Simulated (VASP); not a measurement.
# HgPd3 in VASP: reference runs

How does HgPd3 come out in PBE? The cell is run as given.

Everything below comes from runs of VASP 6.6.1. Logs are shortened: lines on timing, memory, paths and dates and some standing lists are left out, and cuts for length are marked.

## (1) The cell of the first run

The cell holds a slab with vacuum, 12 atoms: a = 4.016 Å, b = 4.016 Å, c = 25.072 Å, α = 90.00°, β = 90.00°, γ = 90.00°.

## (2) Single point, PBE (the (0 0 1) slab of HgPd3, cut from the database cell, not relaxed)

INCAR

```
ALGO     = Normal         # electronic algorithm
DIPOL    = 0.5 0.5 0.500
EDIFF    = 1E-7           # SCF threshold, eV
ENCUT    = 520            # plane-wave cutoff, eV
GGA      = PE             # functional
IDIPOL   = 3            
ISIF     = 2              # what is computed and relaxed
ISMEAR   = -1             # smearing method
LASPH    = T              # aspherical terms in the spheres
LCHARG   = F              # write CHGCAR
LDIPOL   = T            
LREAL    = F              # projectors in reciprocal space
LWAVE    = F              # write WAVECAR
NBANDS   = 75             # bands
NELM     = 80             # most SCF steps
PREC     = Accurate       # precision mode
SIGMA    = 0.05           # smearing width, eV
```

KPOINTS

```
k-points
0
Gamma
  7 7 1
```

POSCAR

```
HgPd3
1.0
    4.0157819200      0.0000000000      0.0000000000
    0.0000000000      4.0157819200      0.0000000000
    0.0000000000      0.0000000000     25.0716861750
Pd Hg
9 3
Direct
    0.5000000000      0.0000000000      0.2991422255
    0.0000000000      0.5000000000      0.2991422255
    0.0000000000      0.0000000000      0.3794853353
    0.0000000000      0.5000000000      0.4598284451
    0.5000000000      0.0000000000      0.4598284451
    0.5000000000      0.5000000000      0.5401715549
    0.5000000000      0.0000000000      0.6205146647
    0.0000000000      0.5000000000      0.6205146647
    0.0000000000      0.0000000000      0.7008577745
    0.5000000000      0.5000000000      0.3794853353
    0.0000000000      0.0000000000      0.5401715549
    0.5000000000      0.5000000000      0.7008577745
```

Potentials or basis: VASP PAW PBE potentials, release 64 (Pd, Hg).

The run is started by

```bash
> cat potpaw_PBE.64/Pd/POTCAR potpaw_PBE.64/Hg/POTCAR > POTCAR
> mpirun -np 1 vasp_std > vasp.out
```

OUTCAR:

```text
EDIFF = 1E-7
   ENCUT = 520
   GGA = PE
   ISIF = 2
   ISMEAR = -1
   LASPH = T
   LREAL = F
   NELM = 80
   PREC = Accurate

 ion  position               nearest neighbor table
   1  0.500  0.000  0.299-   2 2.84   2 2.84   2 2.84   2 2.84  10 2.84  10 2.84   3 2.84   3 2.84

   2  0.000  0.500  0.299-   1 2.84   1 2.84   1 2.84   1 2.84   3 2.84  10 2.84  10 2.84   3 2.84

   3  0.000  0.000  0.379-  10 2.84  10 2.84  10 2.84  10 2.84   2 2.84   1 2.84   1 2.84   2 2.84
                             5 2.84   5 2.84   4 2.84   4 2.84
   4  0.000  0.500  0.460-   5 2.84   5 2.84   5 2.84   5 2.84  11 2.84  11 2.84   6 2.84   6 2.84
                             3 2.84  10 2.84  10 2.84   3 2.84
   5  0.500  0.000  0.460-   4 2.84   4 2.84   4 2.84   4 2.84   6 2.84  11 2.84  11 2.84   6 2.84
                             3 2.84  10 2.84   3 2.84  10 2.84
   6  0.500  0.500  0.540-  11 2.84  11 2.84  11 2.84  11 2.84   5 2.84   4 2.84   4 2.84   5 2.84
                             8 2.84   8 2.84   7 2.84   7 2.84
   7  0.500  0.000  0.621-   8 2.84   8 2.84   8 2.84   8 2.84  12 2.84  12 2.84   9 2.84   9 2.84
                             6 2.84  11 2.84  11 2.84   6 2.84
   8  0.000  0.500  0.621-   7 2.84   7 2.84   7 2.84   7 2.84   9 2.84  12 2.84  12 2.84   9 2.84
                             6 2.84  11 2.84   6 2.84  11 2.84
   9  0.000  0.000  0.701-  12 2.84  12 2.84  12 2.84  12 2.84   8 2.84   7 2.84   7 2.84   8 2.84

  10  0.500  0.500  0.379-   3 2.84   3 2.84   3 2.84   3 2.84   2 2.84   2 2.84   1 2.84   1 2.84
                             4 2.84   5 2.84   4 2.84   5 2.84
  11  0.000  0.000  0.540-   6 2.84   6 2.84   6 2.84   6 2.84   5 2.84   5 2.84   4 2.84   4 2.84
                             7 2.84   8 2.84   7 2.84   8 2.84
  12  0.500  0.500  0.701-   9 2.84   9 2.84   9 2.84   9 2.84   8 2.84   8 2.84   7 2.84   7 2.84

  LATTYP: Found a simple tetragonal cell.
 ALAT       =     4.0157819200
 C/A-ratio  =     6.2432887728

  Lattice vectors:

 A1 = (   4.0157819200,   0.0000000000,   0.0000000000)
 A2 = (   0.0000000000,   4.0157819200,   0.0000000000)
 A3 = (   0.0000000000,   0.0000000000,  25.0716861750)

Analysis of symmetry for initial positions (statically):
=====================================================================
 Subroutine PRICEL returns:
 Original cell was already a primitive cell.

 Routine SETGRP: Setting up the symmetry group for a
 simple tetragonal supercell.

 Subroutine GETGRP returns: Found  8 space group operations
 (whereof  8 operations were pure point group operations)
 out of a pool of 16 trial point group operations.

The static configuration has the point symmetry C_4v.

Analysis of symmetry for dynamics (positions and initial velocities):
=====================================================================
 Subroutine PRICEL returns:
 Original cell was already a primitive cell.

 Routine SETGRP: Setting up the symmetry group for a
 simple tetragonal supercell.

 Subroutine GETGRP returns: Found  8 space group operations
 (whereof  8 operations were pure point group operations)
 out of a pool of 16 trial point group operations.

The dynamic configuration has the point symmetry C_4v.

 Subroutine INISYM returns: Found  8 space group operations
 (whereof  8 operations are pure point group operations),
 and found     1 'primitive' translations

----------------------------------------------------------------------------------------

                                     Primitive cell

  volume of cell :     404.3187

  direct lattice vectors                    reciprocal lattice vectors
     4.015781920  0.000000000  0.000000000     0.249017506  0.000000000  0.000000000
     0.000000000  4.015781920  0.000000000     0.000000000  0.249017506  0.000000000
     0.000000000  0.000000000 25.071686175     0.000000000  0.000000000  0.039885630

  length of vectors
     4.015781920  4.015781920 25.071686175     0.249017506  0.249017506  0.039885630

  position of ions in fractional coordinates (direct lattice)
     0.500000000  0.000000000  0.299142225
     0.000000000  0.500000000  0.299142225
     0.000000000  0.000000000  0.379485335
     0.000000000  0.500000000  0.459828445
     0.500000000  0.000000000  0.459828445
     0.500000000  0.500000000  0.540171555
     0.500000000  0.000000000  0.620514665
     0.000000000  0.500000000  0.620514665
[... 42 lines left out ...]
 ===========================================

 Found     10 irreducible k-points:

 Following reciprocal coordinates:
            Coordinates               Weight
  0.000000  0.000000  0.000000      1.000000
  0.142857  0.000000  0.000000      4.000000
  0.285714  0.000000  0.000000      4.000000
  0.428571  0.000000  0.000000      4.000000
  0.142857  0.142857  0.000000      4.000000
  0.285714  0.142857  0.000000      8.000000
  0.428571  0.142857  0.000000      8.000000
  0.285714  0.285714  0.000000      4.000000
  0.428571  0.285714  0.000000      8.000000
  0.428571  0.428571  0.000000      4.000000
   k-points           NKPTS =     10   k-points in BZ     NKDIM =     10   number of bands    NBANDS=     75
   number of dos      NEDOS =    301   number of ions     NIONS =     12
   total plane-waves  NPLWV = 172800
   dimension x,y,z NGX =    30 NGY =   30 NGZ =  192
   dimension x,y,z NGXF=    60 NGYF=   60 NGZF=  384
   ions per type =               9   3
   NGX,Y,Z   is equivalent  to a cutoff of  12.42, 12.42, 12.73 a.u.
   NGXF,Y,Z  is equivalent  to a cutoff of  24.84, 24.84, 25.46 a.u.
 SYSTEM =  unknown system
   PREC   = accura    normal or accurate (medium, high low for compatibility)
   ISTART =      0    job   : 0-new  1-cont  2-samecut
   ICHARG =      2    charge: 1-file 2-atom 10-const
   ISPIN  =      1    spin polarized calculation?
   LNONCOLLINEAR =      F non collinear calculations
   LSORBIT =      F    spin-orbit coupling
   LASPH  =      T    aspherical Exc in radial PAW
   ENCUT  =  520.0 eV  38.22 Ry    6.18 a.u.   7.47  7.47 46.62*2*pi/ulx,y,z
   NELM   =     80;   NELMIN=  2; NELMDL= -5     # of ELM steps
   EDIFF  = 0.1E-06   stopping-criterion for ELM
   LREAL  =      F    real-space projection
   EDIFFG = 0.1E-05   stopping-criterion for IOM
   NSW    =      0    number of steps for IOM
   IBRION =     -1    ionic relax: 0-MD 1-quasi-New 2-CG
   NFREE  =      0    steps in history (QN), initial steepest desc. (CG)
   ISIF   =      2    stress and relaxation
   ISYM   =      2    0-nonsym 1-usesym 2-fastsym
   POTIM  = 0.5000    time-step for ionic-motion
   TEBEG  =    0.0;   TEEND  =   0.0 temperature during run
   PSTRESS=    0.0 pullay stress
   NELECT =     126.0000    total number of electrons
   NUPDOWN=      -1.0000    fix difference up-down
   EMIN   =  10.00;   EMAX   =-10.00  energy-range for DOS
   EFERMI =   0.00;   METHOD = LEGACY
   ISMEAR =    -1;   SIGMA  =   0.05  broadening in eV -4-tet -1-fermi 0-gaus
   EFERMI_NEDOS =   21; number of points for ismear=-14 and -15
   IALGO  =     38    algorithm
   IMIX   =      4    mixing-type and parameters
     AMIX     =   0.40;   BMIX     =  1.00
     AMIX_MAG =   1.60;   BMIX_MAG =  1.00
  volume/ion in A,a.u.               =      33.69       227.37
  Fermi-wavevector in a.u.,A,eV,Ry     =   1.109917  2.097439 16.761225  1.231915
  Thomas-Fermi vector in A             =   2.246462
   LORBIT       =      0    0 simple, 1 ext, 2 COOP (PROOUT), +10 PAW based schemes
   GGA     = PE    functional components
   LHFCALC =     F    Hartree Fock is set to
   AEXX    =    0.0000 exact exchange contribution
   IVDW    =     0    specifies the selected vdW correction
   LEPSILON=     F    determine dielectric tensor
   LRPA    =     F    only Hartree local field effects (RPA)
 non-spin polarized calculation
  energy-cutoff  :      520.00
  volume of cell :      404.32
 maximum number of plane-waves:     10973
 NGX is ok and might be reduce to    30
   NGX = 15   NGY = 15   NGZ = 93

 dipolmoment           0.000000      0.000000      0.037025 electrons x Angstroem

 number of electron     125.9999955 magnetization

 dipolmoment           0.000000      0.000000     -0.032382 electrons x Angstroem

 Free energy of the ion-electron system (eV)
  ---------------------------------------------------
  ext. energy  EPLUGINS =         0.00000000
  ---------------------------------------------------
  free energy    TOTEN  =       -46.52803565 eV

  energy without entropy =      -46.43318271  energy(sigma->0) =      -46.48060918

 E-fermi :   1.1737     XC(G=0):  -6.8225

 val. band max:        1.1487299624   @ k =   0.2857   0.0000   0.0000
 cond. band min:       1.2030297078   @ k =   0.1429   0.0000   0.0000
 fundamental gap:      0.0542997454
 Fermi energy:         1.1737128544

 k-point     1 :       0.0000    0.0000    0.0000
  band No.  band energies     occupation
      1      -6.7941      2.00000
      2      -6.2673      2.00000
      3      -6.2612      2.00000
      4      -6.0619      2.00000
      5      -6.0370      2.00000
      6      -6.0003      2.00000
[... 769 lines left out ...]
     74       5.4071      0.00000
     75       5.8357      0.00000

------------------------ aborting loop because EDIFF is reached ----------------------------------------

 vacuum level on the upper side and lower side of the slab       (xc-potential included)        -0.230         0.167

  FORCE on cell =-STRESS in cart. coord.  units (eV):
  Direction    XX          YY          ZZ          XY          YZ          ZX
  --------------------------------------------------------------------------------------
  -------------------------------------------------------------------------------------
  Total       -0.6328818     -0.6328818      2.2938125      0.0000000     -0.0000000      0.0000000
  in kB       -2.5078954     -2.5078954      9.0895987      0.0000000     -0.0000000      0.0000000
  external PRESSURE =       1.3579360 kB  Pullay stress =       0.0000000 kB

 VOLUME and BASIS-vectors are now :
 -----------------------------------------------------------------------------
  energy-cutoff  :      520.00
  volume of cell :      404.32
      direct lattice vectors                 reciprocal lattice vectors
     4.015781920  0.000000000  0.000000000     0.249017506  0.000000000  0.000000000
     0.000000000  4.015781920  0.000000000     0.000000000  0.249017506  0.000000000
     0.000000000  0.000000000 25.071686175     0.000000000  0.000000000  0.039885630

 POSITION                                       TOTAL-FORCE (eV/Angst)
 -----------------------------------------------------------------------------------
      2.00789      0.00000      7.50000         0.000000      0.000000      0.006890
      0.00000      2.00789      7.50000         0.000000     -0.000000      0.006890
      0.00000      0.00000      9.51434         0.000000     -0.000000     -0.133596
      0.00000      2.00789     11.52867         0.000000     -0.000000      0.034190
      2.00789      0.00000     11.52867         0.000000      0.000000      0.034190
      2.00789      2.00789     13.54301         0.000000      0.000000     -0.045980
      2.00789      0.00000     15.55735         0.000000      0.000000      0.090578
      0.00000      2.00789     15.55735        -0.000000     -0.000000      0.090578
      0.00000      0.00000     17.57169         0.000000      0.000000     -0.381776
      2.00789      2.00789      9.51434         0.000000      0.000000     -0.253507
      0.00000      0.00000     13.54301        -0.000000      0.000000     -0.005839
      2.00789      2.00789     17.57169         0.000000      0.000000      0.557383
 -----------------------------------------------------------------------------------
    total drift:                                0.000000     -0.000000     -0.000084

  FREE ENERGIE OF THE ION-ELECTRON SYSTEM (eV)
  ---------------------------------------------------
  free  energy   TOTEN  =       -46.5280356454 eV

  energy  without entropy=      -46.4331827128  energy(sigma->0) =      -46.48060918

 vacuum level on the upper side and lower side of the slab         5.807         6.192
```

Wall time 8.4 min (1 thread of Intel Xeon 6975P-C (Granite Rapids), shared host); peak memory 0.54 GiB.

What came out:

| Property | Result |
| --- | --- |
| Free energy | -46.5280 eV |
| Largest force | 0.557 eV/Å |
| Band gap on the k mesh | none (metal or under the smearing width) |

Forces in eV/Å, atoms in the order of the input:
```
Pd   0.000  0.000  0.007
Pd   0.000  0.000  0.007
Pd   0.000  0.000 -0.134
Pd   0.000  0.000  0.034
Pd   0.000  0.000  0.034
Pd   0.000  0.000 -0.046
Pd   0.000  0.000  0.091
Pd   0.000  0.000  0.091
Pd   0.000  0.000 -0.382
Hg   0.000  0.000 -0.254
Hg   0.000  0.000 -0.006
Hg   0.000  0.000  0.557
```

Levels at points of the mesh, in eV from the Fermi level:
```tsv
k point	band 61	band 62	band 63	band 64	band 65	band 66
(0.00, 0.00, 0.00)	-0.24	-0.13	0.24	0.25	0.59	1.03
```

Spin-orbit coupling is left out, which matters for the levels of Hg.
